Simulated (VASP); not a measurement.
# How precision settings and k-mesh change a VASP run on BW, part 3 of 3

Aim: find what the precision settings and k-mesh change for BW, and what they cost. The series runs use r2SCAN. The start is a computed cell from the Materials Project.

VASP 6.6.1; r2SCAN; plane waves and PAW (B, W).

So far. Step 13 (K-mesh: 4 4 4): Against the run before the energy moves by +6.89 meV an atom and the pressure by -0.73 GPa, after 12 cycles in 8.2 s.

### 14. K-mesh: 5 5 5

File INCAR:

```
SYSTEM = BW
PREC = Accurate
ENCUT = 420
EDIFF = 1E-06
NELM = 100
ISMEAR = -1
SIGMA = 0.05
LREAL = .FALSE.
ALGO = Normal
METAGGA = R2SCAN
LASPH = .TRUE.
NBANDS = 15
LORBIT = 11
LWAVE = .FALSE.
LCHARG = .FALSE.
KPAR = 4
ISIF = 2
```

File POSCAR:

```
BW
1.0
    1.5809060600     -4.2411156800      0.0000000000
    1.5809060600      4.2411156800      0.0000000000
    0.0000000000      0.0000000000      3.0951265000
B W
2 2
Direct
    0.5610218400      0.4389781600      0.2500000000
    0.4389781600      0.5610218400      0.7500000000
    0.8553852300      0.1446147700      0.2500000000
    0.1446147700      0.8553852300      0.7500000000
```

File KPOINTS:

```
Automatic mesh
0
Gamma
5 5 5
0 0 0
```

The projector-augmented-wave data sets are B and W (PBE family, release 64).

Command:

```bash
> mpirun -np 4 vasp_std
```

What it wrote:

```text
[... set-up lines as in an earlier step ...]
 entering main loop
       N       E                     dE             d eps       ncg     rms          rms(c)
DAV:   1    -0.384549303707E+02   -0.38455E+02   -0.77784E+03   810   0.970E+02
DAV:   2    -0.118731614072E+03   -0.80277E+02   -0.75308E+02  1029   0.245E+02
DAV:   3    -0.122227920396E+03   -0.34963E+01   -0.34203E+01  1139   0.446E+01
DAV:   4    -0.122281581017E+03   -0.53661E-01   -0.53561E-01   939   0.587E+00
[...]
DAV:  10    -0.119088322616E+03   -0.18880E-03   -0.82077E-04  1077   0.185E-01    0.423E-02
DAV:  11    -0.119088304635E+03    0.17981E-04   -0.93007E-05  1034   0.672E-02    0.106E-02
DAV:  12    -0.119088303985E+03    0.64965E-06   -0.31688E-06  1060   0.137E-02
   1 F= -.11908830E+03 E0= -.11908150E+03  d E =-.136060E-01
```

Elapsed: 9 s, on 4 MPI ranks of Intel Xeon 6975P-C (Granite Rapids), shared host; peak memory 0.6 GiB; 34 s of CPU time.

OUTCAR, selected parts (step 14):

```text
  Total       -0.6914887     -1.2299897     -0.0424664      0.0000000      0.0000000      0.0000000
  in kB      -26.6932260    -47.4807391     -1.6393121      0.0000000      0.0000000      0.0000000
  external PRESSURE =     -25.2710924 kB  Pullay stress =       0.0000000 kB

 POSITION                                       TOTAL-FORCE (eV/Angst)
 -----------------------------------------------------------------------------------
      1.58091     -0.51760      0.77378         0.000000     -0.034693     -0.000000
      1.58091      0.51760      2.32134         0.000000      0.034693      0.000000
      1.58091     -3.01446      0.77378         0.000000     -0.011464     -0.000000
      1.58091      3.01446      2.32134         0.000000      0.011464      0.000000
 -----------------------------------------------------------------------------------
    total drift:                                0.000000     -0.000000      0.000000

  FREE ENERGIE OF THE ION-ELECTRON SYSTEM (eV)
  ---------------------------------------------------
  free  energy   TOTEN  =      -119.0883039854 eV

  energy  without entropy=     -119.0746979426  energy(sigma->0) =     -119.08150096

[... 1 part as in an earlier step ...]

[... 2 further parts left out ...]
[key lines of the parts left out:]
E-fermi :   9.3444
```

Against the run before the energy moves by -26.01 meV an atom and the pressure by -0.43 GPa, after 12 cycles in 9 s.

### 15. K-mesh: 7 7 6

INCAR is that of step 14.

POSCAR is that of step 14.

File KPOINTS:

```
Automatic mesh
0
Gamma
7 7 6
0 0 0
```

Command:

```bash
> mpirun -np 4 vasp_std
```

What it wrote:

```text
[... set-up lines as in an earlier step ...]
 entering main loop
       N       E                     dE             d eps       ncg     rms          rms(c)
[... 12 cycles as in an earlier step ...]
   1 F= -.11908856E+03 E0= -.11908138E+03  d E =-.143609E-01
```

It took 16 s on 4 MPI ranks; peak memory 0.67 GiB.

OUTCAR, selected parts (step 15):

```text
[... 6 parts as in an earlier step ...]

[... 1 further part left out ...]
[key lines of the parts left out:]
E-fermi :   9.3242
```

Against the run before the energy moves by +0.03 meV an atom and the pressure by +0.17 GPa, after 12 cycles in 16 s.

### 16. K-mesh: 9 9 9

INCAR is that of step 15.

POSCAR is that of step 15.

File KPOINTS:

```
Automatic mesh
0
Gamma
9 9 9
0 0 0
```

Command:

```bash
> mpirun -np 4 vasp_std
```

What it wrote:

```text
[... set-up lines as in an earlier step ...]
 entering main loop
       N       E                     dE             d eps       ncg     rms          rms(c)
DAV:   1    -0.386437937985E+02   -0.38644E+02   -0.75964E+03  3750   0.961E+02
DAV:   2    -0.118702061047E+03   -0.80058E+02   -0.75380E+02  4782   0.247E+02
DAV:   3    -0.122235043931E+03   -0.35330E+01   -0.34397E+01  5380   0.442E+01
DAV:   4    -0.122286241408E+03   -0.51197E-01   -0.51163E-01  4267   0.570E+00
[...]
DAV:  10    -0.119095584338E+03   -0.18092E-03   -0.71104E-04  4909   0.174E-01    0.519E-02
DAV:  11    -0.119095559269E+03    0.25069E-04   -0.83832E-05  4800   0.643E-02    0.924E-03
DAV:  12    -0.119095558412E+03    0.85742E-06   -0.25909E-06  4595   0.129E-02
   1 F= -.11909556E+03 E0= -.11908971E+03  d E =-.116882E-01
```

Run time: 28 s. Hardware: 4 MPI ranks; peak memory 0.75 GiB.

Parts of OUTCAR (step 16):

```text
  Total       -0.6289055     -0.7027125     -0.5940671      0.0000000      0.0000000      0.0000000
  in kB      -24.2773574    -27.1264952    -22.9325041      0.0000000      0.0000000      0.0000000
  external PRESSURE =     -24.7787856 kB  Pullay stress =       0.0000000 kB

 POSITION                                       TOTAL-FORCE (eV/Angst)
 -----------------------------------------------------------------------------------
      1.58091     -0.51760      0.77378         0.000000     -0.028877     -0.000000
      1.58091      0.51760      2.32134         0.000000      0.028877      0.000000
      1.58091     -3.01446      0.77378         0.000000      0.050937      0.000000
      1.58091      3.01446      2.32134         0.000000     -0.050937     -0.000000
 -----------------------------------------------------------------------------------
    total drift:                                0.000000     -0.000000      0.000000

  FREE ENERGIE OF THE ION-ELECTRON SYSTEM (eV)
  ---------------------------------------------------
  free  energy   TOTEN  =      -119.0955584116 eV

  energy  without entropy=     -119.0838701654  energy(sigma->0) =     -119.08971429

[... 1 part as in an earlier step ...]

[... 2 further parts left out ...]
[key lines of the parts left out:]
E-fermi :   9.3146
```

Against the run before the energy moves by -2.08 meV an atom and the pressure by -0.12 GPa, after 12 cycles in 28 s.

### 17. K-mesh: 11 11 11

INCAR is that of step 16.

POSCAR is that of step 16.

File KPOINTS:

```
Automatic mesh
0
Gamma
11 11 11
0 0 0
```

Command:

```bash
> mpirun -np 4 vasp_std
```

What it wrote:

```text
[... set-up lines as in an earlier step ...]
 entering main loop
       N       E                     dE             d eps       ncg     rms          rms(c)
DAV:   1    -0.395910028123E+02   -0.39591E+02   -0.76392E+03  6480   0.962E+02
DAV:   2    -0.118752554325E+03   -0.79162E+02   -0.74653E+02  8328   0.244E+02
DAV:   3    -0.122240852014E+03   -0.34883E+01   -0.33844E+01  9200   0.438E+01
DAV:   4    -0.122290176860E+03   -0.49325E-01   -0.49242E-01  7502   0.558E+00
[...]
DAV:  10    -0.119086281493E+03   -0.20035E-03   -0.78599E-04  8681   0.182E-01    0.495E-02
DAV:  11    -0.119086255958E+03    0.25535E-04   -0.96915E-05  8244   0.678E-02    0.107E-02
DAV:  12    -0.119086255259E+03    0.69954E-06   -0.25748E-06  8478   0.129E-02
   1 F= -.11908626E+03 E0= -.11907904E+03  d E =-.144326E-01
```

It took 45 s on 4 MPI ranks; peak memory 0.89 GiB.

From OUTCAR (step 17):

```text
  Total       -0.6118910     -0.7517891     -0.5127834      0.0000000     -0.0000000      0.0000000
  in kB      -23.6205538    -29.0209785    -19.7947458      0.0000000     -0.0000000      0.0000000
  external PRESSURE =     -24.1454260 kB  Pullay stress =       0.0000000 kB

 POSITION                                       TOTAL-FORCE (eV/Angst)
 -----------------------------------------------------------------------------------
      1.58091     -0.51760      0.77378         0.000000     -0.016580     -0.000000
      1.58091      0.51760      2.32134         0.000000      0.016580      0.000000
      1.58091     -3.01446      0.77378         0.000000      0.066169      0.000000
      1.58091      3.01446      2.32134         0.000000     -0.066169      0.000000
 -----------------------------------------------------------------------------------
    total drift:                                0.000000     -0.000000      0.000000

  FREE ENERGIE OF THE ION-ELECTRON SYSTEM (eV)
  ---------------------------------------------------
  free  energy   TOTEN  =      -119.0862552588 eV

  energy  without entropy=     -119.0718226917  energy(sigma->0) =     -119.07903898

[... 1 part as in an earlier step ...]

[... 2 further parts left out ...]
[key lines of the parts left out:]
E-fermi :   9.2894
```

Against the run before the energy moves by +2.67 meV an atom and the pressure by +0.06 GPa, after 12 cycles in 45 s.

### 18. K-mesh: 14 14 13

INCAR is that of step 17.

POSCAR is that of step 17.

File KPOINTS:

```
Automatic mesh
0
Gamma
14 14 13
0 0 0
```

Command:

```bash
> mpirun -np 4 vasp_std
```

What it wrote:

```text
[... set-up lines as in an earlier step ...]
 entering main loop
       N       E                     dE             d eps       ncg     rms          rms(c)
DAV:   1    -0.398352971336E+02   -0.39835E+02   -0.76093E+03 11970   0.962E+02
DAV:   2    -0.118764100778E+03   -0.78929E+02   -0.74431E+02 15353   0.245E+02
DAV:   3    -0.122238851860E+03   -0.34748E+01   -0.33651E+01 16915   0.435E+01
DAV:   4    -0.122289205371E+03   -0.50354E-01   -0.50298E-01 14011   0.562E+00
[...]
DAV:  10    -0.119089768957E+03   -0.19365E-03   -0.75692E-04 15923   0.179E-01    0.522E-02
DAV:  11    -0.119089742675E+03    0.26282E-04   -0.93320E-05 15092   0.668E-02    0.968E-03
DAV:  12    -0.119089742013E+03    0.66201E-06   -0.27395E-06 15519   0.131E-02
   1 F= -.11908974E+03 E0= -.11908311E+03  d E =-.132585E-01
```

Elapsed: 81 s, on 4 MPI ranks; peak memory 1.2 GiB; 5.3 min of CPU time.

OUTCAR, selected parts (step 18):

```text
  Total       -0.5399289     -0.7883390     -0.5700538      0.0000000     -0.0000000      0.0000000
  in kB      -20.8426322    -30.4318960    -22.0055325      0.0000000     -0.0000000      0.0000000
  external PRESSURE =     -24.4266869 kB  Pullay stress =       0.0000000 kB

 POSITION                                       TOTAL-FORCE (eV/Angst)
 -----------------------------------------------------------------------------------
      1.58091     -0.51760      0.77378         0.000000     -0.018015     -0.000000
      1.58091      0.51760      2.32134         0.000000      0.018015      0.000000
      1.58091     -3.01446      0.77378         0.000000      0.048702     -0.000000
      1.58091      3.01446      2.32134         0.000000     -0.048702      0.000000
 -----------------------------------------------------------------------------------
    total drift:                                0.000000     -0.000000      0.000000

  FREE ENERGIE OF THE ION-ELECTRON SYSTEM (eV)
  ---------------------------------------------------
  free  energy   TOTEN  =      -119.0897420133 eV

  energy  without entropy=     -119.0764834917  energy(sigma->0) =     -119.08311275

[... 1 part as in an earlier step ...]

[... 2 further parts left out ...]
[key lines of the parts left out:]
E-fermi :   9.2888
```

Against the run before the energy moves by -1.02 meV an atom and the pressure by -0.03 GPa, after 12 cycles in 81 s.

### 19. The k-mesh series as a table

This step: convergence of r2SCAN results with the mesh; plane waves and PAW (VASP 6.6.1).

No new run; the numbers come from the runs before.

Differences are taken from the run with 14 14 13. Results of the series, by row:

```
 setting     status  energy less the reference (meV/atom)  pressure (GPa)  largest force difference (meV/Å)  SCF cycles  wall time (s)
   2 2 2  converged                                 250.2            4.89                             860.9          13              4
   3 3 3  converged                                 19.53          -1.367                             605.5          13            4.6
   4 4 4  converged                                 26.42          -2.093                             526.2          12            8.2
   5 5 5  converged                                0.4029          -2.527                             60.17          12              9
   7 7 6  converged                                0.4341           -2.36                             15.67          12           15.6
   9 9 9  converged                                 -1.65          -2.478                             10.86          12             28
11 11 11  converged                                 1.018          -2.415                             17.47          12             45
14 14 13  converged                                     0          -2.443                                 0          12             81
```

### 20. Summary of results

```yaml
spread_of_the_pressure_over_the_precision_settings: 0.134 GPa
spread_of_the_energy_over_the_precision_settings: 6.33 meV/atom
k_mesh_from_which_the_energy_stays_within_10_mev_atom_of_the_reference: 5 5 5
k_mesh_from_which_the_energy_stays_within_1_mev_atom_of_the_reference: none before the reference itself
k_mesh_from_which_the_pressure_stays_within_0p2_gpa_of_the_reference: 5 5 5
spread_of_the_pressure_over_the_k_mesh: 7.42 GPa
spread_of_the_energy_over_the_k_mesh: 252 meV/atom
```

What this shows: Among the precision settings, LASPH = .FALSE. moves the energy most against PREC = Accurate (-6.3 meV an atom), and LASPH = .FALSE. the pressure (+0.11 GPa). The fastest converged run is PREC = Low, at 6.6 s against 16 s; on a shared host such times are rough. LREAL = Auto is slower here: projection in real space pays only in large cells. No run before the reference (14 14 13) settles within 1 meV an atom of it; the nearest step is off by +1.0 meV an atom, +0.03 GPa, 17.5 meV/Å in forces. The pressure holds within 0.2 GPa from 5 5 5 on. The energy swings above and below the reference, since the sum over k-points is not variational. A metal's Fermi surface slows this convergence. Differences are taken from the run with 14 14 13, which is itself not the exact limit. The run at 2 2 2 is over 30 meV an atom or 2 GPa off and describes the material poorly.

[Lines on the potential files, build, host, timing and source positions are cut from VASP's logs without a mark.]

[Logs are printed without paths, hosts, clocks, repeated set-up lines and the standing remarks that a program may print on its own settings, such as how far it seeks lower states.]

[Hosts, paths, dates, database ids (printed as entryN), source tags and the programs' standing remarks are cut or masked in the printed files.]

[A measured line is paired with the nearest computed mode of its activity, which favours agreement.]

[In band tables of VASP the shares of atoms and orbitals are scaled to a sum of 1 inside the atoms' spheres.]
